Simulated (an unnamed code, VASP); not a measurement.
## CaC2 in two plane-wave programs

Wanted: the spread between two codes on one cell, functional and k mesh. The cell is taken from a series of runs on this material, whose earlier steps may have relaxed or scaled it; both programs get it as it stands.

Main program and level: unnamed code; plane waves, with VASP 6.6.1 beside it; zone-centre phonons at r2SCAN.

## (1) The starting structure

The structure is triclinic, space group P-1 (No. 2). The conventional cell has a = 3.866 Å, b = 3.875 Å, c = 4.106 Å, α = 65.18°, β = 62.01°, γ = 89.98°. Ca has 10 C at 2.57 to 2.87 Å nearest. C has 1 C at 1.25 Å and 5 Ca at 2.57 to 2.87 Å nearest. Farther neighbours are not listed.

As a file:

```xyz
3
Lattice="3.8663 0.0000 0.0000 0.0010 3.8752 0.0001 1.9270 1.7232 3.1902" Properties=species:S:1:pos:R:3 pbc="T T T"
Ca    0.0000    0.0000    0.0000
C     1.9310    1.8544    0.6203
C     3.8633    3.7441    2.5699
```

## (2) VASP: zone-centre phonons, r2SCAN

Second derivatives magnify differences that forces hide, and they need a tight electronic threshold.

Lines of VASP's logs that name or quote its potential files are left out.

The input, INCAR:

```
SYSTEM = CaC2
PREC = Accurate
ENCUT = 660
EDIFF = 1E-08
NELM = 120
ISMEAR = 0
SIGMA = 0.01
LREAL = .FALSE.
ALGO = Normal
METAGGA = R2SCAN
LASPH = .TRUE.
NBANDS = 15
LORBIT = 11
LWAVE = .FALSE.
LCHARG = .FALSE.
ISIF = 2
IBRION = 6
NFREE = 2
POTIM = 0.015
NSW = 1
GGA_COMPAT = .FALSE.
EFERMI = MIDGAP
LMIXTAU = .TRUE.
KPAR = 2
```

The input, POSCAR:

```
CaC2
1.0
    3.8662625090      0.0000479693      0.0000130676
    0.0010297756      3.8752250882      0.0000516748
    1.9270042175      1.7232298062      3.1901933101
Ca C
1 2
Direct
    0.0000000000      0.0000000000      0.0000000000
    0.4024366717      0.3920491353      0.1944357182
    0.5975633283      0.6079508647      0.8055642818
```

The input, KPOINTS:

```
Automatic mesh
0
Gamma
8 8 8
0 0 0
```

Potentials, in the order of the species: Ca_sv and C (PBE family, release 64).

On the command line:

```console
$ mpirun -np 2 vasp_std
```

Numbers of over 12 decimals in the logs are rounded to 6 here.

The log of the run:

```text
[banner, memory and clock lines left out]
running    2 mpi-ranks, on    1 nodes
 distrk:  each k-point on    1 cores,    2 groups
 distr:  one band on    1 cores,    1 groups

 POSCAR found type information on POSCAR CaC
 POSCAR found :  2 types and       3 ions
|                                                                             |
|               ----> ADVICE to this user running VASP <----                  |
|                                                                             |
|     You enforced a specific xc type in the INCAR file but a different       |
|     [... a line on the potential file left out ...]
|     I HOPE YOU KNOW WHAT YOU ARE DOING!                                     |
|                                                                             |

 LDA part: xc-table for (None), standard interpolation
 POSCAR, INCAR and KPOINTS ok, starting setup
 FFT: planning ... GRIDC
 FFT: planning ... GRID_SOFT
 FFT: planning ... GRID
 WAVECAR not read
 entering main loop
       N       E                     dE             d eps       ncg     rms          rms(c)
DAV:   1     0.130182325916E+03    0.13018E+03   -0.10452E+04  7800   0.141E+03
DAV:   2    -0.254310780663E+02   -0.15561E+03   -0.14927E+03  9536   0.315E+02
DAV:   3    -0.327584868190E+02   -0.73274E+01   -0.72929E+01 10635   0.669E+01
DAV:   4    -0.331190859677E+02   -0.36060E+00   -0.36031E+00 13078   0.121E+01
DAV:   5    -0.331217001767E+02   -0.26142E-02   -0.26138E-02 10293   0.116E+00    0.833E+00
DAV:   6    -0.272909147068E+02    0.58308E+01   -0.56864E+00 11321   0.200E+01    0.482E+00
DAV:   7    -0.269790285329E+02    0.31189E+00   -0.19056E+00 10180   0.108E+01    0.137E+00
DAV:   8    -0.273943612632E+02   -0.41533E+00   -0.71394E-01  8255   0.863E+00    0.155E+00
DAV:   9    -0.272487032470E+02    0.14566E+00   -0.44256E-01  8220   0.703E+00    0.373E-01
DAV:  10    -0.273212641806E+02   -0.72561E-01   -0.10067E-01  8262   0.321E+00    0.211E-01
DAV:  11    -0.273269843878E+02   -0.57202E-02   -0.50879E-03 11454   0.680E-01    0.153E-01
DAV:  12    -0.273304711359E+02   -0.34867E-02   -0.68067E-04  9637   0.285E-01    0.127E-01
DAV:  13    -0.273340149476E+02   -0.35438E-02   -0.17284E-03  8017   0.494E-01    0.367E-02
DAV:  14    -0.273353753138E+02   -0.13604E-02   -0.66725E-04  8178   0.335E-01    0.350E-02
DAV:  15    -0.273354152958E+02   -0.39982E-04   -0.25286E-05 13310   0.444E-02    0.290E-02
DAV:  16    -0.273353844988E+02    0.30797E-04   -0.89615E-05  9067   0.120E-01    0.173E-02
DAV:  17    -0.273354895518E+02   -0.10505E-03   -0.57208E-05  8045   0.874E-02    0.353E-03
DAV:  18    -0.273354904044E+02   -0.85257E-06   -0.27035E-06 11292   0.166E-02    0.140E-03
DAV:  19    -0.273354906004E+02   -0.19604E-06   -0.50399E-07  9389   0.723E-03    0.633E-04
DAV:  20    -0.273354906855E+02   -0.85118E-07   -0.10766E-07 10292   0.344E-03    0.534E-04
DAV:  21    -0.273354906838E+02    0.16671E-08   -0.40885E-08  8081   0.230E-03
   1 F= -.27335491E+02 E0= -.27335491E+02  d E =0.000000E+00
[... from here on, the cycles between the ionic steps are left out ...]
   2 F= -.27335131E+02 E0= -.27335131E+02  d E =0.000000E+00
   6 F= -.27334885E+02 E0= -.27334885E+02  d E =0.000000E+00
   7 F= -.27334885E+02 E0= -.27334885E+02  d E =0.000000E+00
   8 F= -.27335161E+02 E0= -.27335161E+02  d E =0.000000E+00
   9 F= -.27335176E+02 E0= -.27335176E+02  d E =0.000000E+00
  10 F= -.27334755E+02 E0= -.27334755E+02  d E =0.000000E+00
  11 F= -.27335257E+02 E0= -.27335257E+02  d E =0.000000E+00
  12 F= -.27328810E+02 E0= -.27328810E+02  d E =0.000000E+00
 Finite differences progress:
  Degree of freedom:   6/  6
  Displacement:        1/  2
  Total:              11/ 12
 bond charge predicted
       N       E                     dE             d eps       ncg     rms          rms(c)
DAV:   1    -0.273289185893E+02   -0.10827E-03   -0.24351E+00  7800   0.950E+00    0.527E-01
DAV:   2    -0.273248242546E+02    0.40943E-02   -0.32239E-02 10838   0.123E+00    0.340E-01
DAV:   3    -0.273219544962E+02    0.28698E-02   -0.10705E-02  9305   0.737E-01    0.112E-01
DAV:   4    -0.273221623027E+02   -0.20781E-03   -0.60706E-03  7940   0.786E-01    0.127E-01
DAV:   5    -0.273238197989E+02   -0.16575E-02   -0.82457E-04  8787   0.308E-01    0.487E-02
DAV:   6    -0.273238498922E+02   -0.30093E-04   -0.21865E-04  8780   0.157E-01    0.856E-03
DAV:   7    -0.273238606058E+02   -0.10714E-04   -0.65396E-05  8612   0.870E-02    0.651E-03
DAV:   8    -0.273238668743E+02   -0.62685E-05   -0.92762E-06  9913   0.324E-02    0.383E-03
DAV:   9    -0.273238669503E+02   -0.75998E-07   -0.26900E-06  9193   0.188E-02    0.123E-03
DAV:  10    -0.273238677351E+02   -0.78482E-06   -0.67520E-07  9550   0.855E-03    0.456E-04
DAV:  11    -0.273238678485E+02   -0.11340E-06   -0.14048E-07  9777   0.364E-03    0.173E-04
DAV:  12    -0.273238678745E+02   -0.25980E-07   -0.96505E-09  8719   0.974E-04    0.720E-05
DAV:  13    -0.273238678719E+02    0.25786E-08   -0.18638E-09  5545   0.446E-04
  13 F= -.27323868E+02 E0= -.27323868E+02  d E =0.000000E+00
 Finite differences progress:
  Degree of freedom:   6/  6
  Displacement:        2/  2
  Total:              12/ 12
```

OUTCAR, selected parts (step 2):

```text
ion  position               nearest neighbor table
   1  0.000  0.000  0.000-   3 2.57   2 2.57
   2  0.402  0.392  0.194-   3 1.25   1 2.57
   3  0.598  0.608  0.806-   2 1.25   1 2.57

  LATTYP: Found a triclinic cell.
 ALAT       =     4.1061173358
 B/A-ratio  =     0.9415859785
 C/A-ratio  =     0.9437687500
 COS(alpha) =     0.0002781403
 COS(beta)  =     0.4198088396
 COS(gamma) =     0.4693086492

 Subroutine GETGRP returns: Found  2 space group operations
 (whereof  2 operations were pure point group operations)

The static configuration has the point symmetry S_2 .

 Found    260 irreducible k-points:

   k-points           NKPTS =    260   k-points in BZ     NKDIM =    260   number of bands    NBANDS=     15

   dimension x,y,z NGX =    32 NGY =   32 NGZ =   36
   dimension x,y,z NGXF=    64 NGYF=   64 NGZF=   72

   ENCUT  =  660.0 eV  48.51 Ry    6.96 a.u.   8.10  8.12  8.60*2*pi/ulx,y,z

   NELECT =      18.0000    total number of electrons

 k-points in reciprocal lattice and weights: Automatic mesh
   0.00000000  0.00000000  0.00000000       0.002
   0.12500000  0.00000000  0.00000000       0.004
   0.25000000  0.00000000  0.00000000       0.004
   0.37500000  0.00000000  0.00000000       0.004
   0.50000000  0.00000000  0.00000000       0.002
  -0.00000000  0.12500000 -0.00000000       0.004
   0.12500000  0.12500000 -0.00000000       0.004
   0.25000000  0.12500000 -0.00000000       0.004
   0.37500000  0.12500000 -0.00000000       0.004
[...]
0.37500000  0.50000000  0.50000000       0.004
   0.50000000  0.50000000  0.50000000       0.002

 average (electrostatic) potential at core
       1 -50.2697       2 -52.9108       3 -52.9093

 E-fermi :   2.0676

 k-point     1 :       0.0000    0.0000    0.0000
  band No.  band energies     occupation
    ...
      5     -12.4922      2.00000
      6      -1.4688      2.00000
      7      -1.2520      2.00000
      8       0.2610      2.00000
      9       0.2889      2.00000
     10       4.8261      0.00000
     11       4.9368      0.00000
     12       6.3089      0.00000
     13       7.1082      0.00000
     14       7.8068      0.00000
    ...

 k-point     2 :       0.1250    0.0000    0.0000
  band No.  band energies     occupation
    ...
      5     -12.4276      2.00000
      6      -1.9963      2.00000
      7      -0.8437      2.00000
      8       0.1191      2.00000
      9       0.1461      2.00000
     10       5.0492      0.00000
     11       5.0740      0.00000
     12       6.5152      0.00000
     13       7.4475      0.00000
     14       8.0827      0.00000
    ...

 k-point     3 :       0.2500    0.0000    0.0000
  band No.  band energies     occupation
    ...
      5     -12.2700      2.00000
      6      -2.5846      2.00000
      7      -0.7986      2.00000
      8      -0.1680      2.00000
      9       0.0964      2.00000
     10       5.4302      0.00000
     11       5.7428      0.00000
     12       7.0794      0.00000
     13       8.2502      0.00000
     14       8.7702      0.00000
    ...

  Total        0.0055366      0.0389208      1.6669745      0.0011496     -0.2321149     -0.0075746
  in kB        0.1855894      1.3046422     55.8776695      0.0385357     -7.7805880     -0.2539040
  external PRESSURE =      19.1226337 kB  Pullay stress =       0.0000000 kB

  energy-cutoff  :      660.00
  volume of cell :       47.80
      direct lattice vectors                 reciprocal lattice vectors
     3.866262509  0.000047969  0.000013068     0.258648253 -0.000066649 -0.156197878
     0.001029776  3.875225088  0.000051675    -0.000002731  0.258051386 -0.139388600
     1.927004217  1.723229806  3.190193310    -0.000001059 -0.000004180  0.313463526

 POSITION                                       TOTAL-FORCE (eV/Angst)
 -----------------------------------------------------------------------------------
      0.00000      0.00000      0.00000         0.000035      0.001329     -0.039139
      1.93101      1.85436      0.60531        -0.005964     -0.189647      1.420835
      3.86329      3.74415      2.56995         0.005929      0.188319     -1.381696
 -----------------------------------------------------------------------------------
    total drift:                               -0.000067      0.000002     -0.000122

  FREE ENERGIE OF THE ION-ELECTRON SYSTEM (eV)
  ---------------------------------------------------
  free  energy   TOTEN  =       -27.3238678719 eV

  energy  without entropy=      -27.3238678719  energy(sigma->0) =      -27.32386787

 Eigenvectors and eigenvalues of the dynamical matrix
 ----------------------------------------------------

   1 f  =   57.607678 THz   361.959715 2PiTHz 1921.585292 cm-1   238.246105 meV
             X         Y         Z           dx          dy          dz
      0.000000  0.000000  0.000000     0.000000    0.000000   -0.000000
      1.931008  1.854355  0.620313     0.003071    0.096957   -0.700421
      3.863289  3.744147  2.569945    -0.003071   -0.096957    0.700421

   2 f  =    9.389046 THz    58.993119 2PiTHz  313.184879 cm-1    38.829959 meV
             X         Y         Z           dx          dy          dz
      0.000000  0.000000  0.000000    -0.000771   -0.052242    0.609757
      1.931008  1.854355  0.620313     0.000757    0.047282   -0.557223
      3.863289  3.744147  2.569945     0.000757    0.047282   -0.557223

   3 f  =    9.162592 THz    57.570265 2PiTHz  305.631177 cm-1    37.893419 meV
             X         Y         Z           dx          dy          dz
      0.000000  0.000000  0.000000    -0.000000   -0.000000    0.000000
      1.931008  1.854355  0.620313     0.703331   -0.072642   -0.006972
      3.863289  3.744147  2.569945    -0.703331    0.072642    0.006972

   4 f  =    9.067749 THz    56.974347 2PiTHz  302.467548 cm-1    37.501180 meV
             X         Y         Z           dx          dy          dz
      0.000000  0.000000  0.000000    -0.000000   -0.000000    0.000000
      1.931008  1.854355  0.620313    -0.072912   -0.696651   -0.096755
      3.863289  3.744147  2.569945     0.072912    0.696651    0.096755

   5 f  =    7.203060 THz    45.258160 2PiTHz  240.268216 cm-1    29.789449 meV
             X         Y         Z           dx          dy          dz
      0.000000  0.000000  0.000000    -0.609033   -0.062104   -0.006385
      1.931008  1.854355  0.620313     0.555813    0.060253    0.005706
      3.863289  3.744147  2.569945     0.555813    0.060253    0.005706

   6 f  =    7.177743 THz    45.099092 2PiTHz  239.423749 cm-1    29.684748 meV
             X         Y         Z           dx          dy          dz
      0.000000  0.000000  0.000000    -0.067114    0.607251    0.051060
      1.931008  1.854355  0.620313     0.057947   -0.553593   -0.047378
      3.863289  3.744147  2.569945     0.057947   -0.553593   -0.047378

   7 f/i=    0.002509 THz     0.015764 2PiTHz    0.083689 cm-1     0.010376 meV
             X         Y         Z           dx          dy          dz
      0.000000  0.000000  0.000000     0.176684    0.009899   -0.770834
      1.931008  1.854355  0.620313     0.096673    0.005385   -0.421752
      3.863289  3.744147  2.569945     0.096673    0.005385   -0.421752

   8 f/i=    0.017251 THz     0.108390 2PiTHz    0.575422 cm-1     0.071343 meV
             X         Y         Z           dx          dy          dz
      0.000000  0.000000  0.000000     0.593032    0.505503    0.142443
      1.931008  1.854355  0.620313     0.323350    0.275076    0.077610
      3.863289  3.744147  2.569945     0.323350    0.275076    0.077610

   9 f/i=    0.026538 THz     0.166745 2PiTHz    0.885221 cm-1     0.109753 meV
             X         Y         Z           dx          dy          dz
      0.000000  0.000000  0.000000    -0.491600    0.607478   -0.105226
      1.931008  1.854355  0.620313    -0.271685    0.334624   -0.057685
      3.863289  3.744147  2.569945    -0.271685    0.334624   -0.057685

 ELASTIC MODULI CONTR FROM IONIC RELAXATION (kBar)
 Direction    XX          YY          ZZ          XY          YZ          ZX
 --------------------------------------------------------------------------------
 XX          -4.1555     -7.4056     77.4149     -0.7532      6.0423      1.2812
 YY          -7.4056    -21.8045     12.1826     -0.8865     49.8427      0.6434
 ZZ          77.4149     12.1826  -3311.4234     -1.6424    462.3160     14.6967
 XY          -0.7532     -0.8865     -1.6424    -16.1836      1.7928     45.1805
 YZ           6.0423     49.8427    462.3160      1.7928   -186.6585     -2.1644
 ZX           1.2812      0.6434     14.6967     45.1805     -2.1644   -126.3115
 --------------------------------------------------------------------------------

 total charge
# of ion       s       p       d       tot
------------------------------------------
    1        2.024   5.865   0.192   8.081
    2        0.950   1.618   0.000   2.568
    3        0.950   1.618   0.000   2.568
--------------------------------------------------
tot          3.923   9.102   0.192  13.217

[... 3 further parts left out ...]
```

CONTCAR:

```
CaC2
   1.00000000000000
     3.8662625089999998    0.0000479693000000    0.0000130676000000
     0.0010297756000000    3.8752250882000001    0.0000516748000000
     1.9270042174999999    1.7232298062000000    3.1901933101000002
  Ca              C
     1     2
Direct
     0.0000000000000000    0.0000000000000000    0.0000000000000000
     0.4047796398630291    0.3941399642959189    0.1897337653080988
     0.5975633282999979    0.6079508647000011    0.8055642818000024
```

The last energy, forces, stress and levels in OUTCAR belong to the last displaced cell, not to the cell of POSCAR. The PAW data sets were made with PBE, which is usual practice but a small mismatch for other functionals.

(Part 1 of 2 ends here.)

[Lines on the potential files, build, host, timing and source positions are cut from VASP's logs without a mark.]

[Logs are printed without paths, hosts, clocks, repeated set-up lines and the standing remarks that a program may print on its own settings, such as how far it seeks lower states.]

[Hosts, paths, dates, database ids (printed as entryN), source tags and the programs' standing remarks are cut or masked in the printed files.]
